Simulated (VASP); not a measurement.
# BaIrO3 (Pm-3m) in VASP: single point with PBEsol

Aim: the single point of BaIrO3 with PBEsol.

Program: VASP 6.6.1. These are calculated values, not measurements. Logs are shortened: lines on timing, memory, paths and dates and some standing lists are left out, and cuts for length are marked.

## Step 1: The cell of the first run

Symmetry: Pm-3m, No. 221, cubic system. Conventional cell: a = 4.001 Å, b = 4.001 Å, c = 4.001 Å, α = 90.00°, β = 90.00°, γ = 90.00°. Within 3.7 Å of Ba (site symmetry m-3m) lie 12 O at 2.83 Å and 8 Ir at 3.47 Å. Ir (site symmetry m-3m) has 6 O at 2.00 Å within 2.7 Å. O (site symmetry 4/mmm) has 2 Ir at 2.00 Å within 2.7 Å.

## Step 2: Single point, PBEsol

File POSCAR:

```
BaIrO3
1.0
    4.0012777179      0.0000000000      0.0000000000
    0.0000000000      4.0012777179      0.0000000000
    0.0000000000      0.0000000000      4.0012777179
Ba Ir O
1 1 3
Direct
    0.5000000000      0.5000000000      0.5000000000
    0.0000000000      0.0000000000      0.0000000000
    0.5000000000      0.0000000000      0.0000000000
    0.0000000000      0.5000000000      0.0000000000
    0.0000000000      0.0000000000      0.5000000000
```

File INCAR.step1:

```
PREC = Accurate ; ENCUT = 520
EDIFF = 1E-6 ; ISMEAR = 0
SIGMA = 0.1 ; LREAL = False
LASPH = True ; NELM = 100
ALGO = Normal ; ISIF = 2
LWAVE = False ; LCHARG = True
LMAXMIX = 4 ; GGA = PS
NBANDS = 26
```

File KPOINTS.step1:

```
Automatic mesh
0
Gamma
  10 10 10
```

File INCAR.step2:

```
PREC = Accurate ; ENCUT = 520
EDIFF = 1E-6 ; ISMEAR = -5
SIGMA = 0.1 ; LREAL = False
LASPH = True ; NELM = 100
ALGO = Normal ; ISIF = 2
LWAVE = False ; LCHARG = False
LMAXMIX = 4 ; GGA = PS
LORBIT = 11 ; NEDOS = 1001
ICHARG = 11
```

File KPOINTS.step2:

```
Automatic mesh
0
Gamma
  15 15 15
```

Potentials or basis: VASP PAW PBE potentials, release 64 (Ba_sv, Ir, O).

Launch:

```bash
$ cat potpaw_PBE.64/Ba_sv/POTCAR potpaw_PBE.64/Ir/POTCAR potpaw_PBE.64/O/POTCAR > POTCAR
$ cp INCAR.step1 INCAR
$ cp KPOINTS.step1 KPOINTS
$ mpirun -np 1 vasp_std > vasp.out
$ cp INCAR.step2 INCAR
$ cp KPOINTS.step2 KPOINTS
$ mpirun -np 1 vasp_std > vasp.out
```

OUTCAR:

```text
PREC = Accurate
   ENCUT = 520
   EDIFF = 1E-6
   ISMEAR = -5
   LREAL = False
   LASPH = True
   NELM = 100
   ISIF = 2
   GGA = PS
   LORBIT = 11
   ICHARG = 11

 ion  position               nearest neighbor table
   1  0.500  0.500  0.500-   3 2.83   4 2.83   5 2.83   3 2.83   4 2.83   3 2.83   5 2.83   3 2.83
                             4 2.83   5 2.83   4 2.83   5 2.83   2 3.47   2 3.47   2 3.47   2 3.47
   2  0.000  0.000  0.000-   3 2.00   4 2.00   5 2.00   5 2.00   4 2.00   3 2.00   1 3.47   1 3.47
                             1 3.47   1 3.47   1 3.47   1 3.47   1 3.47   1 3.47
   3  0.500  0.000  0.000-   2 2.00   2 2.00   1 2.83   1 2.83   1 2.83   1 2.83
   4  0.000  0.500  0.000-   2 2.00   2 2.00   1 2.83   1 2.83   1 2.83   1 2.83
   5  0.000  0.000  0.500-   2 2.00   2 2.00   1 2.83   1 2.83   1 2.83   1 2.83

  LATTYP: Found a simple cubic cell.
 ALAT       =     4.0012777179

  Lattice vectors:

 A1 = (   4.0012777179,   0.0000000000,   0.0000000000)
 A2 = (   0.0000000000,   4.0012777179,   0.0000000000)
 A3 = (   0.0000000000,   0.0000000000,   4.0012777179)

Analysis of symmetry for initial positions (statically):
=====================================================================
 Subroutine PRICEL returns:
 Original cell was already a primitive cell.

 Routine SETGRP: Setting up the symmetry group for a
 simple cubic supercell.

 Subroutine GETGRP returns: Found 48 space group operations
 (whereof 48 operations were pure point group operations)
 out of a pool of 48 trial point group operations.

The static configuration has the point symmetry O_h .

Analysis of symmetry for dynamics (positions and initial velocities):
=====================================================================
 Subroutine PRICEL returns:
 Original cell was already a primitive cell.

 Routine SETGRP: Setting up the symmetry group for a
 simple cubic supercell.

 Subroutine GETGRP returns: Found 48 space group operations
 (whereof 48 operations were pure point group operations)
 out of a pool of 48 trial point group operations.

The dynamic configuration has the point symmetry O_h .

 Subroutine INISYM returns: Found 48 space group operations
 (whereof 48 operations are pure point group operations),
 and found     1 'primitive' translations

----------------------------------------------------------------------------------------

                                     Primitive cell

  volume of cell :      64.0614

  direct lattice vectors                    reciprocal lattice vectors
     4.001277718  0.000000000  0.000000000     0.249920168  0.000000000  0.000000000
     0.000000000  4.001277718  0.000000000     0.000000000  0.249920168  0.000000000
     0.000000000  0.000000000  4.001277718     0.000000000  0.000000000  0.249920168

  length of vectors
     4.001277718  4.001277718  4.001277718     0.249920168  0.249920168  0.249920168

  position of ions in fractional coordinates (direct lattice)
     0.500000000  0.500000000  0.500000000
     0.000000000  0.000000000  0.000000000
     0.500000000  0.000000000  0.000000000
     0.000000000  0.500000000  0.000000000
     0.000000000  0.000000000  0.500000000

  ion indices of the primitive-cell ions
   primitive index   ion index
                 1           1
                 2           2
                 3           3
                 4           4
                 5           5

----------------------------------------------------------------------------------------

 KPOINTS: Automatic mesh

Automatic generation of k-mesh.
 Grid dimensions read from file:
 generate k-points for:   15   15   15

 Generating k-lattice:

  Cartesian coordinates                     Fractional coordinates (reciprocal lattice)
     0.016661345  0.000000000  0.000000000     0.066666667  0.000000000  0.000000000
     0.000000000  0.016661345  0.000000000     0.000000000  0.066666667  0.000000000
     0.000000000  0.000000000  0.016661345     0.000000000  0.000000000  0.066666667

  Length of vectors
     0.016661345  0.016661345  0.016661345

  Shift w.r.t. Gamma in fractional coordinates (k-lattice)
     0.000000000  0.000000000  0.000000000

 TETIRR: Found   1667 inequivalent tetrahedra from    20250

 Subroutine IBZKPT returns following result:
 ===========================================

 Found    120 irreducible k-points:

 Following reciprocal coordinates:
            Coordinates               Weight
  0.000000  0.000000  0.000000      1.000000
  0.066667  0.000000  0.000000      6.000000
  0.133333  0.000000  0.000000      6.000000
  0.200000  0.000000  0.000000      6.000000
  0.266667  0.000000  0.000000      6.000000
  0.333333  0.000000  0.000000      6.000000
[... 16 lines left out ...]
  0.266667  0.200000  0.000000     24.000000
  0.333333  0.200000  0.000000     24.000000
 [... further k-points ...]
   k-points           NKPTS =    120   k-points in BZ     NKDIM =    120   number of bands    NBANDS=     22
   number of dos      NEDOS =   1001   number of ions     NIONS =      5
   total plane-waves  NPLWV =  27000
   dimension x,y,z NGX =    30 NGY =   30 NGZ =   30
   dimension x,y,z NGXF=    60 NGYF=   60 NGZF=   60
   ions per type =               1   1   3
   NGX,Y,Z   is equivalent  to a cutoff of  12.46, 12.46, 12.46 a.u.
   NGXF,Y,Z  is equivalent  to a cutoff of  24.93, 24.93, 24.93 a.u.
 SYSTEM =  unknown system
   PREC   = accura    normal or accurate (medium, high low for compatibility)
   ISTART =      0    job   : 0-new  1-cont  2-samecut
   ICHARG =     11    charge: 1-file 2-atom 10-const
   ISPIN  =      1    spin polarized calculation?
   LNONCOLLINEAR =      F non collinear calculations
   LSORBIT =      F    spin-orbit coupling
   LASPH  =      T    aspherical Exc in radial PAW
   ENCUT  =  520.0 eV  38.22 Ry    6.18 a.u.   7.44  7.44  7.44*2*pi/ulx,y,z
   NELM   =    100;   NELMIN=  2; NELMDL=  0     # of ELM steps
   EDIFF  = 0.1E-05   stopping-criterion for ELM
   LREAL  =      F    real-space projection
   EDIFFG = 0.1E-04   stopping-criterion for IOM
   NSW    =      0    number of steps for IOM
   IBRION =     -1    ionic relax: 0-MD 1-quasi-New 2-CG
   NFREE  =      0    steps in history (QN), initial steepest desc. (CG)
   ISIF   =      2    stress and relaxation
   ISYM   =      2    0-nonsym 1-usesym 2-fastsym
   POTIM  = 0.5000    time-step for ionic-motion
   TEBEG  =    0.0;   TEEND  =   0.0 temperature during run
   PSTRESS=    0.0 pullay stress
   NELECT =      37.0000    total number of electrons
   NUPDOWN=      -1.0000    fix difference up-down
   EMIN   =  10.00;   EMAX   =-10.00  energy-range for DOS
   EFERMI =   0.00;   METHOD = LEGACY
   ISMEAR =    -5;   SIGMA  =   0.10  broadening in eV -4-tet -1-fermi 0-gaus
   EFERMI_NEDOS =   21; number of points for ismear=-14 and -15
   IALGO  =     38    algorithm
   IMIX   =      4    mixing-type and parameters
     AMIX     =   0.40;   BMIX     =  1.00
     AMIX_MAG =   1.60;   BMIX_MAG =  1.00
  volume/ion in A,a.u.               =      12.81        86.46
  Fermi-wavevector in a.u.,A,eV,Ry     =   1.363358  2.576374 25.289777  1.858746
  Thomas-Fermi vector in A             =   2.489768
   LORBIT       =     11    0 simple, 1 ext, 2 COOP (PROOUT), +10 PAW based schemes
   GGA     = PS    functional components
   LHFCALC =     F    Hartree Fock is set to
   AEXX    =    0.0000 exact exchange contribution
   IVDW    =     0    specifies the selected vdW correction
   LEPSILON=     F    determine dielectric tensor
   LRPA    =     F    only Hartree local field effects (RPA)
 non-spin polarized calculation
 Fermi weights with tetrahedron method with Bloechl corrections
  energy-cutoff  :      520.00
  volume of cell :       64.06
 maximum number of plane-waves:      1755
 NGX is ok and might be reduce to    30

 number of electron      36.9999982 magnetization

 Free energy of the ion-electron system (eV)
  ---------------------------------------------------
  ext. energy  EPLUGINS =         0.00000000
  ---------------------------------------------------
  free energy    TOTEN  =       -35.23445026 eV

  energy without entropy =      -35.23445026  energy(sigma->0) =      -35.23445026

 E-fermi :   5.3745     XC(G=0): -11.8529

 val. band max:        5.4007689006   @ k =   0.0667   0.0667   0.0667
 cond. band min:       5.3843185580   @ k =   0.4667   0.0667   0.0667
 fundamental gap:     -0.0164503426
 Fermi energy:         5.3744619684

 k-point     1 :       0.0000    0.0000    0.0000
  band No.  band energies     occupation
      1     -21.0928      2.00000
      2     -14.0636      2.00000
      3     -13.3164      2.00000
      4     -13.3164      2.00000
      5      -6.2892      2.00000
      6      -6.2892      2.00000
[... 14 lines left out ...]
     21       4.9436      2.26080
     22       8.5700      0.00000

 k-point     2 :       0.0667    0.0000    0.0000
  band No.  band energies     occupation
      1     -21.0871      2.00000
      2     -14.0619      2.00000
      3     -13.3150      2.00000
      4     -13.3096      2.00000
      5      -6.2824      2.00000
      6      -6.2824      2.00000
[... 14 lines left out ...]
     21       5.2476      1.47753
     22       8.6598      0.00000
[... 523 lines left out ...]
     21       8.0706      0.00000
     22      10.1203      0.00000

 k-point    24 :       0.3333    0.2000    0.0000
  band No.  band energies     occupation
      1     -20.9586      2.00000
      2     -14.0211      2.00000
      3     -13.2281      2.00000
      4     -13.0609      2.00000
      5      -6.2876      2.00000
      6      -6.0898      2.00000
[... 14 lines left out ...]
     21       8.4759      0.00000
     22      10.4708      0.00000

 [... further k-points ...]

------------------------ aborting loop because EDIFF is reached ----------------------------------------

  FORCE on cell =-STRESS in cart. coord.  units (eV):
  Direction    XX          YY          ZZ          XY          YZ          ZX
  --------------------------------------------------------------------------------------
  -------------------------------------------------------------------------------------
  Total        1.1377619      1.1377619      1.1377619      0.0000000      0.0000000      0.0000000
  in kB       28.4554785     28.4554785     28.4554785      0.0000000      0.0000000      0.0000000
  external PRESSURE =      28.4554785 kB  Pullay stress =       0.0000000 kB

 VOLUME and BASIS-vectors are now :
 -----------------------------------------------------------------------------
  energy-cutoff  :      520.00
  volume of cell :       64.06
      direct lattice vectors                 reciprocal lattice vectors
     4.001277718  0.000000000  0.000000000     0.249920168  0.000000000  0.000000000
     0.000000000  4.001277718  0.000000000     0.000000000  0.249920168  0.000000000
     0.000000000  0.000000000  4.001277718     0.000000000  0.000000000  0.249920168

 POSITION                                       TOTAL-FORCE (eV/Angst)
 -----------------------------------------------------------------------------------
      2.00064      2.00064      2.00064         0.000000      0.000000      0.000000
      0.00000      0.00000      0.00000         0.000000      0.000000      0.000000
      2.00064      0.00000      0.00000         0.000000      0.000000      0.000000
      0.00000      2.00064      0.00000         0.000000      0.000000      0.000000
      0.00000      0.00000      2.00064         0.000000      0.000000      0.000000
 -----------------------------------------------------------------------------------
    total drift:                                0.000000     -0.000000      0.000000

  FREE ENERGIE OF THE ION-ELECTRON SYSTEM (eV)
  ---------------------------------------------------
  free  energy   TOTEN  =       -35.2344502642 eV

  energy  without entropy=      -35.2344502642  energy(sigma->0) =      -35.23445026

 total charge

# of ion       s       p       d       tot
------------------------------------------
    1        2.000   5.623   0.339   7.963
    2        0.577   0.794   6.860   8.231
    3        1.544   3.452   0.000   4.996
    4        1.544   3.452   0.000   4.996
    5        1.544   3.452   0.000   4.996
--------------------------------------------------
tot          7.208  16.774   7.199  31.181
```

Wall time 3.4 min (1 thread of Intel Xeon 8259CL, shared host); peak memory 0.3 GiB.

Results:

| Quantity | Value |
| --- | --- |
| Valence electrons inside the program's atomic spheres | Ba 7.96; Ir 8.23; O 5.00 |

Levels at points of the mesh, in eV from the Fermi level:
```csv
k point,band 17,band 18,band 19,band 20,band 21,band 22
"(0.00, 0.00, 0.00)",-2.38,-2.38,-2.38,-0.43,-0.43,3.20
```

Caveat: the PAW data sets were made with another functional, which shifts forces and pressure a little; spin-orbit coupling is left out, which moves the levels of the heavy elements; an odd number of electrons without spin polarisation forces a metal; a magnetic or distorted state may lie lower.
